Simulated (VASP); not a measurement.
# P2W: equation of state with PBE

The system is P2W.

```xyz
6
Lattice="4.2500 -1.5840 0.0000 4.2500 1.5840 0.0000 -3.6613 0.0000 6.5066" Properties=species:S:1:pos:R:3 pbc="T T T"
W    -1.2420    0.0000    4.5969
W     6.0807    0.0000    1.9097
P     1.2017    0.0000    3.9248
P     3.6370    0.0000    2.5818
P     3.7539    0.0000    6.3498
P     1.0848    0.0000    0.1568
```

| Property | Result |
| --- | --- |
| Program | VASP 6.6.1 |
| Task | equation of state |
| Functional | PBE |
| Potentials or basis | VASP PAW PBE potentials, release 64 (W_sv, P) |
| Cutoff | 520 eV |
| k mesh | 9 × 9 × 4 |
| Occupations | fermi-dirac, width 0.05 eV |
| Spin | no spin polarisation |

The equilibrium volume is 14.84 Å³/atom, the bulk modulus at fixed shape and positions is 201 GPa and the pressure derivative of the bulk modulus is 4.4.

Energy against volume, from the lowest point:
```csv
volume (Å³/atom),energy (meV/atom)
13.725,60.79
14.017,31.93
14.309,12.82
14.601,2.47
14.893,0.00
15.185,4.60
15.477,15.57
```

All runs of the series together: 40 min on 1 thread of Intel(R) Xeon(R) Platinum 8259CL CPU @ 2.50GHz (Skylake/Cascade Lake), on a shared host.

Caveat: the cell was scaled at fixed shape and fractional positions, which overstates the stiffness of a crystal with free parameters, most of all of layers and chains. Spin-orbit coupling is left out, which matters for the levels of W.
